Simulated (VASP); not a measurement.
# Ba2MgAu4 in VASP: relaxation of the atoms with PBE

Aim: the relaxation of the atoms of Ba2MgAu4 with PBE.

All numbers are computed with VASP 6.6.1; they aren't measurements. Logs are shortened: lines on timing, memory, paths and dates and some standing lists are left out, and cuts for length are marked.

## 1. The cell of the first run

The cell holds a slab with vacuum, 7 atoms: a = 4.880 Å, b = 4.880 Å, c = 25.354 Å, α = 90.00°, β = 90.00°, γ = 120.00°.

## 2. Relaxation of the atoms, PBE

Contents of INCAR:

```
SYSTEM = Ba2MgAu4
PREC     = Accurate       ! precision mode
ENCUT    = 520            ! plane-wave cutoff, eV
EDIFF    = 1E-6           ! SCF threshold, eV
ISMEAR   = 0              ! smearing method
SIGMA    = 0.1            ! smearing width, eV
LREAL    = .False.        ! projectors in reciprocal space
LASPH    = .True.         ! aspherical terms in the spheres
NELM     = 100            ! most SCF steps
ALGO     = Normal         ! electronic algorithm
ISIF     = 2              ! what is computed and relaxed
LWAVE    = .False.        ! write WAVECAR
LCHARG   = .False.        ! write CHGCAR
LDIPOL   = .True.       
IDIPOL   = 3            
DIPOL    = 0.5 0.5 0.489
GGA      = PE             ! functional
IBRION   = 2              ! ionic algorithm
NSW      = 90             ! ionic steps
EDIFFG   = -0.03          ! ionic threshold
LUSENCCL = .False.
```

Contents of KPOINTS:

```
Automatic mesh
0
Gamma
  6 6 1
  0 0 0
```

Contents of POSCAR:

```
Ba2MgAu4
1.0
    4.8795682394      0.0000000000      0.0000000000
   -2.4397841197      4.2258300548      0.0000000000
    0.0000000000      0.0000000000     25.3537800171
Au Ba Mg
4 2 1
Selective dynamics
Direct
    0.3333333333      0.6666666667      0.3352557289  F F F
    0.6666666667      0.3333333333      0.3352557289  F F F
    0.3333333333      0.6666666667      0.5122006867  T T T
    0.6666666667      0.3333333333      0.5122006867  T T T
    0.0000000000      0.0000000000      0.4187906760  F F F
    0.0000000000      0.0000000000      0.5838731234  T T T
    0.0000000000      0.0000000000      0.7242861110  T T T
```

Potentials or basis: VASP PAW PBE potentials, release 64 (Au, Ba_sv, Mg).

Run with:

```bash
$ cat potpaw_PBE.64/Au/POTCAR potpaw_PBE.64/Ba_sv/POTCAR potpaw_PBE.64/Mg/POTCAR > POTCAR
$ mpirun -np 1 vasp_std > vasp.out
```

OUTCAR:

```text
SYSTEM = Ba2MgAu4
   PREC = Accurate
   ENCUT = 520
   EDIFF = 1E-6
   ISMEAR = 0
   LREAL = .False.
   LASPH = .True.
   NELM = 100
   ISIF = 2
   GGA = PE
   IBRION = 2
   NSW = 90
   EDIFFG = -0.03

 ion  position               nearest neighbor table
   1  0.333  0.667  0.335-   2 2.82   2 2.82   2 2.82   5 3.52   5 3.52   5 3.52
   2  0.667  0.333  0.335-   1 2.82   1 2.82   1 2.82   5 3.52   5 3.52   5 3.52
   3  0.333  0.667  0.512-   4 2.82   4 2.82   4 2.82   6 3.35   6 3.35   6 3.35   5 3.68   5 3.68
                             5 3.68
   4  0.667  0.333  0.512-   3 2.82   3 2.82   3 2.82   6 3.35   6 3.35   6 3.35   5 3.68   5 3.68
                             5 3.68
   5  0.000  0.000  0.419-   1 3.52   2 3.52   1 3.52   2 3.52   2 3.52   1 3.52   3 3.68   4 3.68
                             4 3.68   3 3.68   4 3.68   3 3.68   6 4.19
   6  0.000  0.000  0.584-   3 3.35   4 3.35   3 3.35   4 3.35   4 3.35   3 3.35   7 3.56   5 4.19

   7  0.000  0.000  0.724-   6 3.56

  LATTYP: Found a hexagonal cell.
 ALAT       =     4.8795682394
 C/A-ratio  =     5.1959064354

  Lattice vectors:

 A1 = (   4.8795682394,   0.0000000000,   0.0000000000)
 A2 = (  -2.4397841197,   4.2258300548,   0.0000000000)
 A3 = (   0.0000000000,   0.0000000000,  25.3537800171)

Analysis of symmetry for initial positions (statically):
=====================================================================
 Subroutine PRICEL returns:
 Original cell was already a primitive cell.

 Routine SETGRP: Setting up the symmetry group for a
 hexagonal supercell.

 Subroutine GETGRP returns: Found 12 space group operations
 (whereof 12 operations were pure point group operations)
 out of a pool of 24 trial point group operations.

The static configuration has the point symmetry C_6v.

Analysis of symmetry for dynamics (positions and initial velocities):
=====================================================================
 Subroutine PRICEL returns:
 Original cell was already a primitive cell.

 Routine SETGRP: Setting up the symmetry group for a
 hexagonal supercell.

 Subroutine GETGRP returns: Found 12 space group operations
 (whereof 12 operations were pure point group operations)
 out of a pool of 24 trial point group operations.

The dynamic configuration has the point symmetry C_6v.

Analysis of constrained symmetry for selective dynamics:
=====================================================================
 Subroutine PRICEL returns:
 Original cell was already a primitive cell.

 Routine SETGRP: Setting up the symmetry group for a
 hexagonal supercell.

 Subroutine GETGRP returns: Found 12 space group operations
 (whereof 12 operations were pure point group operations)
 out of a pool of 24 trial point group operations.

The constrained configuration has the point symmetry C_6v.

 Subroutine INISYM returns: Found 12 space group operations
 (whereof 12 operations are pure point group operations),
 and found     1 'primitive' translations

----------------------------------------------------------------------------------------

                                     Primitive cell

  volume of cell :     522.8007

  direct lattice vectors                    reciprocal lattice vectors
     4.879568239  0.000000000  0.000000000     0.204936165  0.118319950 -0.000000000
    -2.439784120  4.225830055  0.000000000     0.000000000  0.236639900  0.000000000
     0.000000000  0.000000000 25.353780017     0.000000000 -0.000000000  0.039441850

  length of vectors
     4.879568239  4.879568239 25.353780017     0.236639900  0.236639900  0.039441850

  position of ions in fractional coordinates (direct lattice)
     0.333333333  0.666666667  0.335255729
     0.666666667  0.333333333  0.335255729
     0.333333333  0.666666667  0.512200687
     0.666666667  0.333333333  0.512200687
     0.000000000  0.000000000  0.418790676
     0.000000000  0.000000000  0.583873123
[... 32 lines left out ...]

 Subroutine IBZKPT returns following result:
 ===========================================

 Found      7 irreducible k-points:

 Following reciprocal coordinates:
            Coordinates               Weight
  0.000000  0.000000  0.000000      1.000000
  0.166667  0.000000  0.000000      6.000000
  0.333333  0.000000  0.000000      6.000000
  0.500000  0.000000  0.000000      3.000000
  0.166667  0.166667  0.000000      6.000000
  0.333333  0.166667  0.000000     12.000000
  0.333333  0.333333  0.000000      2.000000
   k-points           NKPTS =      7   k-points in BZ     NKDIM =      7   number of bands    NBANDS=     39
   number of dos      NEDOS =    301   number of ions     NIONS =      7
   total plane-waves  NPLWV = 248832
   dimension x,y,z NGX =    36 NGY =   36 NGZ =  192
   dimension x,y,z NGXF=    72 NGYF=   72 NGZF=  384
   ions per type =               4   2   1
   NGX,Y,Z   is equivalent  to a cutoff of  12.27, 12.27, 12.59 a.u.
   NGXF,Y,Z  is equivalent  to a cutoff of  24.53, 24.53, 25.18 a.u.
 SYSTEM =  Ba2MgAu4
   PREC   = accura    normal or accurate (medium, high low for compatibility)
   ISTART =      0    job   : 0-new  1-cont  2-samecut
   ICHARG =      2    charge: 1-file 2-atom 10-const
   ISPIN  =      1    spin polarized calculation?
   LNONCOLLINEAR =      F non collinear calculations
   LSORBIT =      F    spin-orbit coupling
   LASPH  =      T    aspherical Exc in radial PAW
   ENCUT  =  520.0 eV  38.22 Ry    6.18 a.u.   9.07  9.07 47.14*2*pi/ulx,y,z
   NELM   =    100;   NELMIN=  2; NELMDL= -5     # of ELM steps
   EDIFF  = 0.1E-05   stopping-criterion for ELM
   LREAL  =      F    real-space projection
   EDIFFG = -.3E-01   stopping-criterion for IOM
   NSW    =     90    number of steps for IOM
   IBRION =      2    ionic relax: 0-MD 1-quasi-New 2-CG
   NFREE  =      1    steps in history (QN), initial steepest desc. (CG)
   ISIF   =      2    stress and relaxation
   ISYM   =      2    0-nonsym 1-usesym 2-fastsym
   POTIM  = 0.5000    time-step for ionic-motion
   TEBEG  =    0.0;   TEEND  =   0.0 temperature during run
   PSTRESS=    0.0 pullay stress
   NELECT =      66.0000    total number of electrons
   NUPDOWN=      -1.0000    fix difference up-down
   EMIN   =  10.00;   EMAX   =-10.00  energy-range for DOS
   EFERMI =   0.00;   METHOD = LEGACY
   ISMEAR =     0;   SIGMA  =   0.10  broadening in eV -4-tet -1-fermi 0-gaus
   EFERMI_NEDOS =   21; number of points for ismear=-14 and -15
   IALGO  =     38    algorithm
   IMIX   =      4    mixing-type and parameters
     AMIX     =   0.40;   BMIX     =  1.00
     AMIX_MAG =   1.60;   BMIX_MAG =  1.00
  volume/ion in A,a.u.               =      74.69       504.00
  Fermi-wavevector in a.u.,A,eV,Ry     =   0.821254  1.551945  9.176557  0.674458
  Thomas-Fermi vector in A             =   1.932380
   LORBIT       =      0    0 simple, 1 ext, 2 COOP (PROOUT), +10 PAW based schemes
   GGA     = PE    functional components
   LHFCALC =     F    Hartree Fock is set to
   AEXX    =    0.0000 exact exchange contribution
   IVDW    =     0    specifies the selected vdW correction
   LEPSILON=     F    determine dielectric tensor
   LRPA    =     F    only Hartree local field effects (RPA)
 conjugate gradient relaxation of ions
 non-spin polarized calculation
 Gauss-broadening in eV      SIGMA  =   0.10
  energy-cutoff  :      520.00
  volume of cell :      522.80
 maximum number of plane-waves:     14169
   NGX = 19   NGY = 19   NGZ = 95

 dipolmoment           0.000000      0.000000      0.329660 electrons x Angstroem

--------------------------------------- Ionic step        1  -------------------------------------------

 number of electron      65.9999995 magnetization

 Free energy of the ion-electron system (eV)
  ---------------------------------------------------
  ext. energy  EPLUGINS =         0.00000000
  ---------------------------------------------------
  free energy    TOTEN  =       -19.65441885 eV

  energy without entropy =      -19.62627550  energy(sigma->0) =      -19.64034718

------------------------ aborting loop because EDIFF is reached ----------------------------------------

  FORCE on cell =-STRESS in cart. coord.  units (eV):
  Direction    XX          YY          ZZ          XY          YZ          ZX
  --------------------------------------------------------------------------------------
  -------------------------------------------------------------------------------------
  Total       -2.5437981     -2.5437981      0.3764514      0.0000000      0.0000000      0.0000000
  in kB       -7.7957351     -7.7957351      1.1536746      0.0000000      0.0000000      0.0000000
  external PRESSURE =      -4.8125986 kB  Pullay stress =       0.0000000 kB
[... 104 lines left out ...]
  FREE ENERGIE OF THE ION-ELECTRON SYSTEM (eV)
  ---------------------------------------------------
  free  energy   TOTEN  =       -19.6676846522 eV

  energy  without entropy=      -19.6405791077  energy(sigma->0) =      -19.65413188

[... ionic steps 4 to 9 ...]

--------------------------------------- Ionic step       10  -------------------------------------------

 number of electron      65.9999997 magnetization

------------------------ aborting loop because EDIFF is reached ----------------------------------------
[... 77 lines left out ...]
--------------------------------------- Ionic step       12  -------------------------------------------

 number of electron      65.9999997 magnetization

 dipolmoment           0.000000      0.000000     -0.233777 electrons x Angstroem

 Free energy of the ion-electron system (eV)
  ---------------------------------------------------
  ext. energy  EPLUGINS =         0.00000000
  ---------------------------------------------------
  free energy    TOTEN  =       -19.69970191 eV

  energy without entropy =      -19.67949103  energy(sigma->0) =      -19.68959647

 E-fermi :  -0.6136     XC(G=0):  -4.6689

 val. band max:       -0.6973783706   @ k =   0.3333   0.0000   0.0000
 cond. band min:      -0.5613063394   @ k =   0.3333   0.1667   0.0000
 fundamental gap:      0.1360720311
 Fermi energy:        -0.6135815190

 k-point     1 :       0.0000    0.0000    0.0000
  band No.  band energies     occupation
      1     -29.4096      2.00000
      2     -28.6915      2.00000
      3     -14.7342      2.00000
      4     -14.5506      2.00000
      5     -14.5506      2.00000
      6     -13.9233      2.00000
[... 283 lines left out ...]
     38       0.6150      0.00000
     39       0.6398      0.00000

------------------------ aborting loop because EDIFF is reached ----------------------------------------

 vacuum level on the upper side and lower side of the slab       (xc-potential included)        -1.234         0.887

  FORCE on cell =-STRESS in cart. coord.  units (eV):
  Direction    XX          YY          ZZ          XY          YZ          ZX
  --------------------------------------------------------------------------------------
  -------------------------------------------------------------------------------------
  Total       -2.8680137     -2.8680137     -1.1622656      0.0000000      0.0000000      0.0000000
  in kB       -8.7893277     -8.7893277     -3.5618845      0.0000000      0.0000000      0.0000000
  external PRESSURE =      -7.0468466 kB  Pullay stress =       0.0000000 kB
[... 22 lines left out ...]
  FREE ENERGIE OF THE ION-ELECTRON SYSTEM (eV)
  ---------------------------------------------------
  free  energy   TOTEN  =       -19.6997019148 eV

  energy  without entropy=      -19.6794910313  energy(sigma->0) =      -19.68959647

 reached required accuracy - stopping structural energy minimisation

 vacuum level on the upper side and lower side of the slab         2.020         4.176
```

Run time: 3.7 min. Hardware: 1 × NVIDIA H100 80GB with 1 thread of Intel Xeon Platinum 8481C at 2.70GHz (Sapphire Rapids), shared host; peak memory 1.5 GiB.

Results:

| Property | Result |
| --- | --- |
| Free energy | -19.6997 eV |
| Energy gained by relaxing | 6.5 meV/atom |
| Ionic steps | 12 |
| Band gap on the k mesh | zero (bands 33 and 34 overlap by 0.55 eV) |

Step by step:
```
step  energy change (eV)  largest force on free atoms (eV/Å)  pressure (GPa)
   1              0.0000                              0.2563           -0.48
   2             -0.0036                              0.2422           -0.49
   3             -0.0133                              0.2016           -0.50
   4             -0.0270                              0.1309           -0.54
   5             -0.0353                              0.0619           -0.59
   6             -0.0355                              0.0535           -0.59
   7             -0.0376                              0.0480           -0.60
   8             -0.0422                              0.0324           -0.64
   9             -0.0450                              0.0409           -0.73
  10             -0.0451                              0.0304           -0.72
  11             -0.0449                              0.0461           -0.69
  12             -0.0453                              0.0049           -0.70
```

Final structure:
```
CELL_PARAMETERS angstrom
4.87957 0.00000 0.00000
-2.43978 4.22583 0.00000
0.00000 0.00000 25.35378
ATOMIC_POSITIONS crystal
Au 0.33333 0.66667 0.33526
Au 0.66667 0.33333 0.33526
Au 0.33333 0.66667 0.51299
Au 0.66667 0.33333 0.51299
Ba 0.00000 0.00000 0.41879
Ba 0.00000 0.00000 0.58708
Mg 0.00000 0.00000 0.74005
```

Caveat: spin-orbit coupling is left out, which moves the levels of the heavy elements.

The gap in the log of VASP goes by the Fermi energy; the results here count the filled bands.